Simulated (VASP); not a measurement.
# ScGa3 with LDA: from relaxation to properties

How well does LDA reproduce what experiment finds for ScGa3? The cell is relaxed first, and properties follow on it. The steps: first try, full relaxation (LDA), second relaxation, single point with fields (LDA), band structure (LDA), total and projected DOS (LDA), zone-centre phonons (LDA) and optical spectrum (LDA). The start is a cell from a database of measured crystal structures.

Main program and level: VASP 6.6.1; LDA; plane waves and PAW (Sc_sv, Ga_d).

**Measured values to reproduce.**

“Type-I superconductivity in ScGa3 and LuGa3 single crystals” (2012, arxiv:1205.6836) reports for ScGa3, cubic AuCu3-type, by powder X-ray diffraction (crushed flux-grown crystals, traces of Ga flux): lattice constant a (cubic lattice parameter a) 4.0919 Å [traces of residual Ga flux in the powder pattern; measurement temperature not stated].

**1. Set-up**

Before any relaxation, the start is as follows. Symmetry: Pm-3m, No. 221, cubic system. Conventional cell: a = 4.095 Å, b = 4.095 Å, c = 4.095 Å, α = 90.00°, β = 90.00°, γ = 90.00°. Sc has 12 Ga at 2.90 Å nearest. Nearest to Ga lie 4 Sc at 2.90 Å and 8 Ga at 2.90 Å. Farther neighbours are not listed.

As a file:

```cif
data_structure
_symmetry_space_group_name_H-M 'P 1'
_symmetry_Int_Tables_number 1
_cell_length_a 4.0950
_cell_length_b 4.0950
_cell_length_c 4.0950
_cell_angle_alpha 90.000
_cell_angle_beta 90.000
_cell_angle_gamma 90.000
_cell_volume 68.67
loop_
_atom_site_label
_atom_site_type_symbol
_atom_site_fract_x
_atom_site_fract_y
_atom_site_fract_z
_atom_site_occupancy
Sc1 Sc 0.00000 0.00000 0.00000 1
Ga2 Ga 0.00000 0.50000 0.50000 1
Ga3 Ga 0.50000 0.00000 0.50000 1
Ga4 Ga 0.50000 0.50000 0.00000 1
```

**2. First try**

This run is made with a changed input; what comes of it follows.

File INCAR:

```
SYSTEM = ScGa3
PREC = Accurate
ENCUT = 400
EDIFF = 1E-06
NELM = 82
ISMEAR = 1
SIGMA = 0.2
LREAL = .FALSE.
ALGO = Normal
GGA = CA
NBANDS = 31
LASPH = .TRUE.
LORBIT = 11
LWAVE = .FALSE.
LCHARG = .FALSE.
KPAR = 4
IBRION = 2
NSW = 3
ISIF = 3
EDIFFG = -0.01
```

File POSCAR:

```
ScGa3
1.0
    4.0950000000      0.0000000000      0.0000000000
    0.0000000000      4.0950000000      0.0000000000
    0.0000000000      0.0000000000      4.0950000000
Sc Ga
1 3
Direct
    0.0000000000      0.0000000000      0.0000000000
    0.0000000000      0.5000000000      0.5000000000
    0.5000000000      0.0000000000      0.5000000000
    0.5000000000      0.5000000000      0.0000000000
```

File KPOINTS:

```
Automatic mesh
0
Gamma
7 7 7
0 0 0
```

PAW data sets: Sc_sv and Ga_d (LDA family, release 64).

On the command line:

```console
mpirun -np 4 vasp_std
```

Log:

```text
[banner, memory and clock lines left out]
running    4 mpi-ranks, on    1 nodes
 distrk:  each k-point on    1 cores,    4 groups
 distr:  one band on    1 cores,    1 groups

 POSCAR found type information on POSCAR ScGa
 POSCAR found :  2 types and       4 ions
 LDA part: xc-table for (Slater(with rela. corr.)+CA(PZ))
 , standard interpolation
 POSCAR, INCAR and KPOINTS ok, starting setup
 FFT: planning ... GRIDC
 FFT: planning ... GRID_SOFT
 FFT: planning ... GRID
 WAVECAR not read
 entering main loop
       N       E                     dE             d eps       ncg     rms          rms(c)
DAV:   1     0.376118441709E+03    0.37612E+03   -0.20206E+04  1264   0.242E+03
DAV:   2     0.214487335308E+02   -0.35467E+03   -0.34739E+03  1256   0.578E+02
DAV:   3    -0.195727836068E+02   -0.41022E+02   -0.40422E+02  1627   0.170E+02
DAV:   4    -0.208958696083E+02   -0.13231E+01   -0.13070E+01  1681   0.302E+01
DAV:   5    -0.209312993254E+02   -0.35430E-01   -0.35416E-01  1583   0.534E+00    0.807E+00
DAV:   6    -0.198330504651E+02    0.10982E+01   -0.39627E+00  1683   0.160E+01    0.255E+00
DAV:   7    -0.197617268091E+02    0.71324E-01   -0.22035E-01  1639   0.445E+00    0.163E+00
DAV:   8    -0.197321259511E+02    0.29601E-01   -0.84193E-02  1659   0.219E+00    0.310E-01
DAV:   9    -0.197302489268E+02    0.18770E-02   -0.17931E-02  1680   0.144E+00    0.107E-01
DAV:  10    -0.197303966548E+02   -0.14773E-03   -0.52491E-03  1734   0.582E-01    0.132E-01
DAV:  11    -0.197299776408E+02    0.41901E-03   -0.19446E-03  1721   0.359E-01    0.766E-03
DAV:  12    -0.197299813769E+02   -0.37361E-05   -0.51352E-05  1772   0.571E-02    0.370E-03
DAV:  13    -0.197299814799E+02   -0.10305E-06   -0.12309E-06  1017   0.981E-03
   1 F= -.19729981E+02 E0= -.19724862E+02  d E =-.197300E+02
 curvature:   0.00 expect dE= 0.000E+00 dE for cont linesearch  0.000E+00
 trial: gam= 0.00000 g(F)=  0.000E+00 g(S)=  0.215E+00 ort = 0.000E+00 (trialstep = 0.100E+01)
 search vector abs. value=  0.215E+00
 bond charge predicted
       N       E                     dE             d eps       ncg     rms          rms(c)
DAV:   1    -0.241886032077E+02   -0.44586E+01   -0.69202E+01  1240   0.102E+02    0.139E+01
DAV:   2    -0.205962702375E+02    0.35923E+01   -0.98339E+00  1247   0.491E+01    0.508E+00
DAV:   3    -0.199385470284E+02    0.65772E+00   -0.79590E-01  1480   0.102E+01    0.185E+00
DAV:   4    -0.198353660826E+02    0.10318E+00   -0.13401E-01  1713   0.344E+00    0.619E-01
DAV:   5    -0.198241772847E+02    0.11189E-01   -0.10632E-02  1775   0.103E+00    0.257E-01
DAV:   6    -0.198239969109E+02    0.18037E-03   -0.16260E-03  1579   0.439E-01    0.315E-02
DAV:   7    -0.198239689876E+02    0.27923E-04   -0.33229E-04  1438   0.236E-01    0.688E-03
DAV:   8    -0.198239698574E+02   -0.86982E-06   -0.28751E-05  1777   0.517E-02    0.348E-03
DAV:   9    -0.198239693120E+02    0.54541E-06   -0.28812E-06  1151   0.210E-02
   2 F= -.19823969E+02 E0= -.19821241E+02  d E =-.939878E-01
 trial-energy change:   -0.093988  1 .order   -0.086054   -0.214531    0.042422
 step:   0.8575(harm=  0.8349)  dis= 0.00000  next Energy=   -19.826968 (dE=-0.970E-01)
 bond charge predicted
       N       E                     dE             d eps       ncg     rms          rms(c)
DAV:   1    -0.199142388073E+02   -0.90269E-01   -0.15091E+00  1240   0.164E+01    0.192E+00
DAV:   2    -0.198442989289E+02    0.69940E-01   -0.16104E-01  1271   0.543E+00    0.746E-01
DAV:   3    -0.198293974744E+02    0.14901E-01   -0.20091E-02  1516   0.181E+00    0.226E-01
DAV:   4    -0.198271974924E+02    0.22000E-02   -0.23169E-03  1526   0.457E-01    0.742E-02
DAV:   5    -0.198270661216E+02    0.13137E-03   -0.12465E-04  1807   0.120E-01    0.226E-02
DAV:   6    -0.198270644355E+02    0.16861E-05   -0.71652E-06  1366   0.232E-02    0.261E-03
DAV:   7    -0.198270643697E+02    0.65852E-07   -0.10730E-06   697   0.133E-02
   3 F= -.19827064E+02 E0= -.19823829E+02  d E =-.970829E-01
 curvature:  -0.41 expect dE=-0.666E-05 dE for cont linesearch -0.666E-05
 trial: gam=-0.00863 g(F)=  0.834E-65 g(S)=  0.162E-04 ort = 0.187E-02 (trialstep = 0.972E+00)
 search vector abs. value=  0.133E-08
 reached required accuracy - stopping structural energy minimisation
```

Wall time 22 s (4 MPI ranks of Intel Xeon Platinum 8488C (Sapphire Rapids), shared host); peak memory 0.63 GiB; 84 s of CPU time.

Lines that name or quote the potential files are left out of all logs, and their timing lines are given in words.

Parts of OUTCAR (step 2):

```text
ion  position               nearest neighbor table
   1  0.000  0.000  0.000-   2 2.90   3 2.90   4 2.90   2 2.90   3 2.90   2 2.90   4 2.90   2 2.90
                             3 2.90   4 2.90   3 2.90   4 2.90
   2  0.000  0.500  0.500-   1 2.90   3 2.90   4 2.90   1 2.90   4 2.90   1 2.90   3 2.90   1 2.90
                             3 2.90   4 2.90   4 2.90   3 2.90
   3  0.500  0.000  0.500-   1 2.90   2 2.90   4 2.90   1 2.90   4 2.90   2 2.90   4 2.90   4 2.90
                             1 2.90   2 2.90   1 2.90   2 2.90
   4  0.500  0.500  0.000-   1 2.90   2 2.90   3 2.90   2 2.90   3 2.90   1 2.90   3 2.90   3 2.90
                             1 2.90   2 2.90   2 2.90   1 2.90

  LATTYP: Found a simple cubic cell.
 ALAT       =     4.0950000000

 Subroutine GETGRP returns: Found 48 space group operations
 (whereof 48 operations were pure point group operations)

The static configuration has the point symmetry O_h .

 Found     20 irreducible k-points:

   k-points           NKPTS =     20   k-points in BZ     NKDIM =     20   number of bands    NBANDS=     31

   dimension x,y,z NGX =    28 NGY =   28 NGZ =   28
   dimension x,y,z NGXF=    56 NGYF=   56 NGZF=   56

   ENCUT  =  400.0 eV  29.40 Ry    5.42 a.u.   6.68  6.68  6.68*2*pi/ulx,y,z

   NELECT =      50.0000    total number of electrons

 k-points in reciprocal lattice and weights: Automatic mesh
   0.00000000  0.00000000  0.00000000       0.003
   0.14285714  0.00000000  0.00000000       0.017
   0.28571429  0.00000000  0.00000000       0.017
   0.42857143  0.00000000  0.00000000       0.017
   0.14285714  0.14285714  0.00000000       0.035
   0.28571429  0.14285714  0.00000000       0.070
   0.42857143  0.14285714  0.00000000       0.070
   0.28571429  0.28571429  0.00000000       0.035
   0.42857143  0.28571429  0.00000000       0.070
[...]
0.42857143  0.42857143  0.28571429       0.070
   0.42857143  0.42857143  0.42857143       0.023

 average (electrostatic) potential at core
       1 -43.3845       2 -64.5556       3 -64.5556       4 -64.5556

 E-fermi :   6.9127

 k-point     1 :       0.0000    0.0000    0.0000
  band No.  band energies     occupation
    ...
     21       3.7023      2.00000
     22       3.7023      2.00000
     23       4.8521      2.00000
     24       4.8521      2.00000
     25       4.8521      2.00000
     26       8.7712     -0.00000
     27       8.7712     -0.00000
     28       8.7712     -0.00000
     29      10.2227     -0.00000
     30      10.8361     -0.00000
    ...

 k-point     2 :       0.1429    0.0000    0.0000
  band No.  band energies     occupation
    ...
     21       2.2912      2.00000
     22       3.8650      2.00000
     23       4.9088      2.00000
     24       4.9088      2.00000
     25       5.9443      2.00000
     26       8.6092     -0.00000
     27       8.6092     -0.00000
     28       8.7913     -0.00000
     29       9.5556     -0.00000
     30      10.5972     -0.00000
    ...

 k-point     3 :       0.2857    0.0000    0.0000
  band No.  band energies     occupation
    ...
     20      -3.7375      2.00000
     21       0.4516      2.00000
     22       4.3566      2.00000
     23       5.0217      2.00000
     24       5.0217      2.00000
     25       7.1968     -0.06203
     26       7.8613     -0.00000
     27       8.4388     -0.00000
     28       8.4388     -0.00000
     29       8.8375     -0.00000
    ...

  Total       -0.0211910     -0.0211910     -0.0211910     -0.0000000     -0.0000000      0.0000000
  in kB       -0.5337431     -0.5337431     -0.5337431     -0.0000000     -0.0000000      0.0000000
  external PRESSURE =      -0.5337431 kB  Pullay stress =       0.0000000 kB

  energy-cutoff  :      400.00
  volume of cell :       63.61
      direct lattice vectors                 reciprocal lattice vectors
     3.991872183  0.000000000 -0.000000000     0.250509023  0.000000000 -0.000000000
    -0.000000000  3.991872183 -0.000000000    -0.000000000  0.250509023  0.000000000
     0.000000000 -0.000000000  3.991872183     0.000000000  0.000000000  0.250509023

 POSITION                                       TOTAL-FORCE (eV/Angst)
 -----------------------------------------------------------------------------------
      0.00000      0.00000      0.00000         0.000000      0.000000      0.000000
      0.00000      1.99594      1.99594        -0.000000     -0.000000      0.000000
      1.99594      0.00000      1.99594         0.000000     -0.000000      0.000000
      1.99594      1.99594     -0.00000        -0.000000      0.000000      0.000000
 -----------------------------------------------------------------------------------
    total drift:                                0.000000      0.000000      0.000000

  FREE ENERGIE OF THE ION-ELECTRON SYSTEM (eV)
  ---------------------------------------------------
  free  energy   TOTEN  =       -19.8270643697 eV

  energy  without entropy=      -19.8173593760  energy(sigma->0) =      -19.82382937

 reached required accuracy - stopping structural energy minimisation

 total charge
# of ion       s       p       d       tot
------------------------------------------
    1        2.181   6.146   1.336   9.663
    2        0.948   0.803   9.973  11.724
    3        0.948   0.803   9.973  11.724
    4        0.948   0.803   9.973  11.724
--------------------------------------------------
tot          5.025   8.554  31.255  44.834

[... 3 further parts left out ...]
```

CONTCAR:

```
ScGa3
   1.00000000000000
     3.9918721828139345    0.0000000000000000   -0.0000000000000000
    -0.0000000000000000    3.9918721828139345   -0.0000000000000000
     0.0000000000000000   -0.0000000000000000    3.9918721828139345
  Sc              Ga
     1     3
Direct
     0.0000000000000000    0.0000000000000000    0.0000000000000000
     0.0000000000000000    0.5000000000000000    0.5000000000000000
     0.5000000000000000    0.0000000000000000    0.5000000000000000
     0.5000000000000000    0.5000000000000000    0.0000000000000000
```

The run converged. In volume (within 0.3 %) and energy (within 2 meV an atom) it ends like the sound relaxation.

Settings moved from the usual: NELM = 82 and NSW = 3.

**3. Full relaxation (LDA)**

Properties are meant for the cell that this level of theory prefers, so cell and atoms are relaxed first (ISIF = 3) until forces and stress are small; EDIFFG sets the threshold.

INCAR, as its differences from that of step 2:

```diff
@@ -4,3 +4,3 @@
 EDIFF = 1E-06
-NELM = 82
+NELM = 100
 ISMEAR = 1
@@ -17,3 +17,3 @@
 IBRION = 2
-NSW = 3
+NSW = 60
 ISIF = 3
```

POSCAR is that of step 2.

KPOINTS is that of step 2.

On the command line:

```console
mpirun -np 4 vasp_std
```

Log:

```text
[... set-up lines as in an earlier step ...]
 entering main loop
       N       E                     dE             d eps       ncg     rms          rms(c)
[... 13 cycles as in an earlier step ...]
   1 F= -.19729981E+02 E0= -.19724862E+02  d E =-.197300E+02
 curvature:   0.00 expect dE= 0.000E+00 dE for cont linesearch  0.000E+00
 trial: gam= 0.00000 g(F)=  0.000E+00 g(S)=  0.215E+00 ort = 0.000E+00 (trialstep = 0.100E+01)
 search vector abs. value=  0.215E+00
 bond charge predicted
       N       E                     dE             d eps       ncg     rms          rms(c)
[... 9 cycles as in an earlier step ...]
   2 F= -.19823969E+02 E0= -.19821241E+02  d E =-.939878E-01
 trial-energy change:   -0.093988  1 .order   -0.086054   -0.214531    0.042422
 step:   0.8575(harm=  0.8349)  dis= 0.00000  next Energy=   -19.826968 (dE=-0.970E-01)
 bond charge predicted
       N       E                     dE             d eps       ncg     rms          rms(c)
[... 7 cycles as in an earlier step ...]
   3 F= -.19827064E+02 E0= -.19823829E+02  d E =-.970829E-01
 curvature:  -0.41 expect dE=-0.666E-05 dE for cont linesearch -0.666E-05
 trial: gam=-0.00863 g(F)=  0.834E-65 g(S)=  0.162E-04 ort = 0.187E-02 (trialstep = 0.972E+00)
 search vector abs. value=  0.133E-08
 reached required accuracy - stopping structural energy minimisation
```

The job ended after 25 s (4 MPI ranks; peak memory 0.64 GiB; 97 s of CPU time).

Parts of OUTCAR (step 3):

```text
The static configuration has the point symmetry O_h .

 Found     20 irreducible k-points:

   NELECT =      50.0000    total number of electrons

 E-fermi :   6.9127

[... 21 parts as in an earlier step ...]
```

CONTCAR:

```
ScGa3
   1.00000000000000
     3.9918721828139345    0.0000000000000000   -0.0000000000000000
    -0.0000000000000000    3.9918721828139345   -0.0000000000000000
     0.0000000000000000   -0.0000000000000000    3.9918721828139345
  Sc              Ga
     1     3
Direct
     0.0000000000000000    0.0000000000000000    0.0000000000000000
     0.0000000000000000    0.5000000000000000    0.5000000000000000
     0.5000000000000000    0.0000000000000000    0.5000000000000000
     0.5000000000000000    0.5000000000000000    0.0000000000000000
```

The k-mesh is coarse for a metal. The run keeps the 48 symmetry operations of its start, so it cannot find a distortion of lower symmetry.

The steps of the relaxation:

```tsv
step	energy less that of the first step (eV)	largest force (eV/Å)	pressure (GPa)	volume (Å³)
1	0.0000	0.0000	-5.68	68.67
2	-0.0940	0.0000	1.23	62.80
3	-0.0971	0.0000	-0.05	63.61
```

```tsv
conventional cell, symmetrised	before	after	change
a (Å)	4.095	3.992	-2.5 %
b (Å)	4.095	3.992	-2.5 %
c (Å)	4.095	3.992	-2.5 %
volume (Å³/atom)	17.17	15.90	-7.4 %
```

Final coordinates:

```xyz
4
Lattice="3.9919 0.0000 0.0000 0.0000 3.9919 0.0000 0.0000 0.0000 3.9919" Properties=species:S:1:pos:R:3 pbc="T T T"
Sc    0.0000    0.0000    0.0000
Ga    0.0000    1.9959    1.9959
Ga    1.9959    0.0000    1.9959
Ga    1.9959    1.9959    0.0000
```

This step gave:

```yaml
electrons: 50
bands: 31
irreducible_k_points: 20
symmetry_operations: 48
free_energy_toten: -19.83 eV
energy_at_zero_smearing: -19.82 eV
fermi_energy: 6.913 eV
pressure: -0.05337 GPa
metallic_judged_on_the_points_sampled: yes
scf_cycles_over_all_ionic_steps: 29
```

It ends with forces that vanish by symmetry and a pressure of -0.05 GPa. The volume lies -7.4 % from that of the database's start, part of which can be the thermal and zero-point expansion of its experiment. LDA is known to overbind.

(Part 1 of 5 ends here.)

[Lines on the potential files, build, host, timing and source positions are cut from VASP's logs without a mark.]

[Logs are printed without paths, hosts, clocks, repeated set-up lines and the standing remarks that a program may print on its own settings, such as how far it seeks lower states.]

[Hosts, paths, dates, database ids (printed as entryN), source tags and the programs' standing remarks are cut or masked in the printed files.]

[A measured line is paired with the nearest computed mode of its activity, which favours agreement.]

[In band tables of VASP the shares of atoms and orbitals are scaled to a sum of 1 inside the atoms' spheres.]
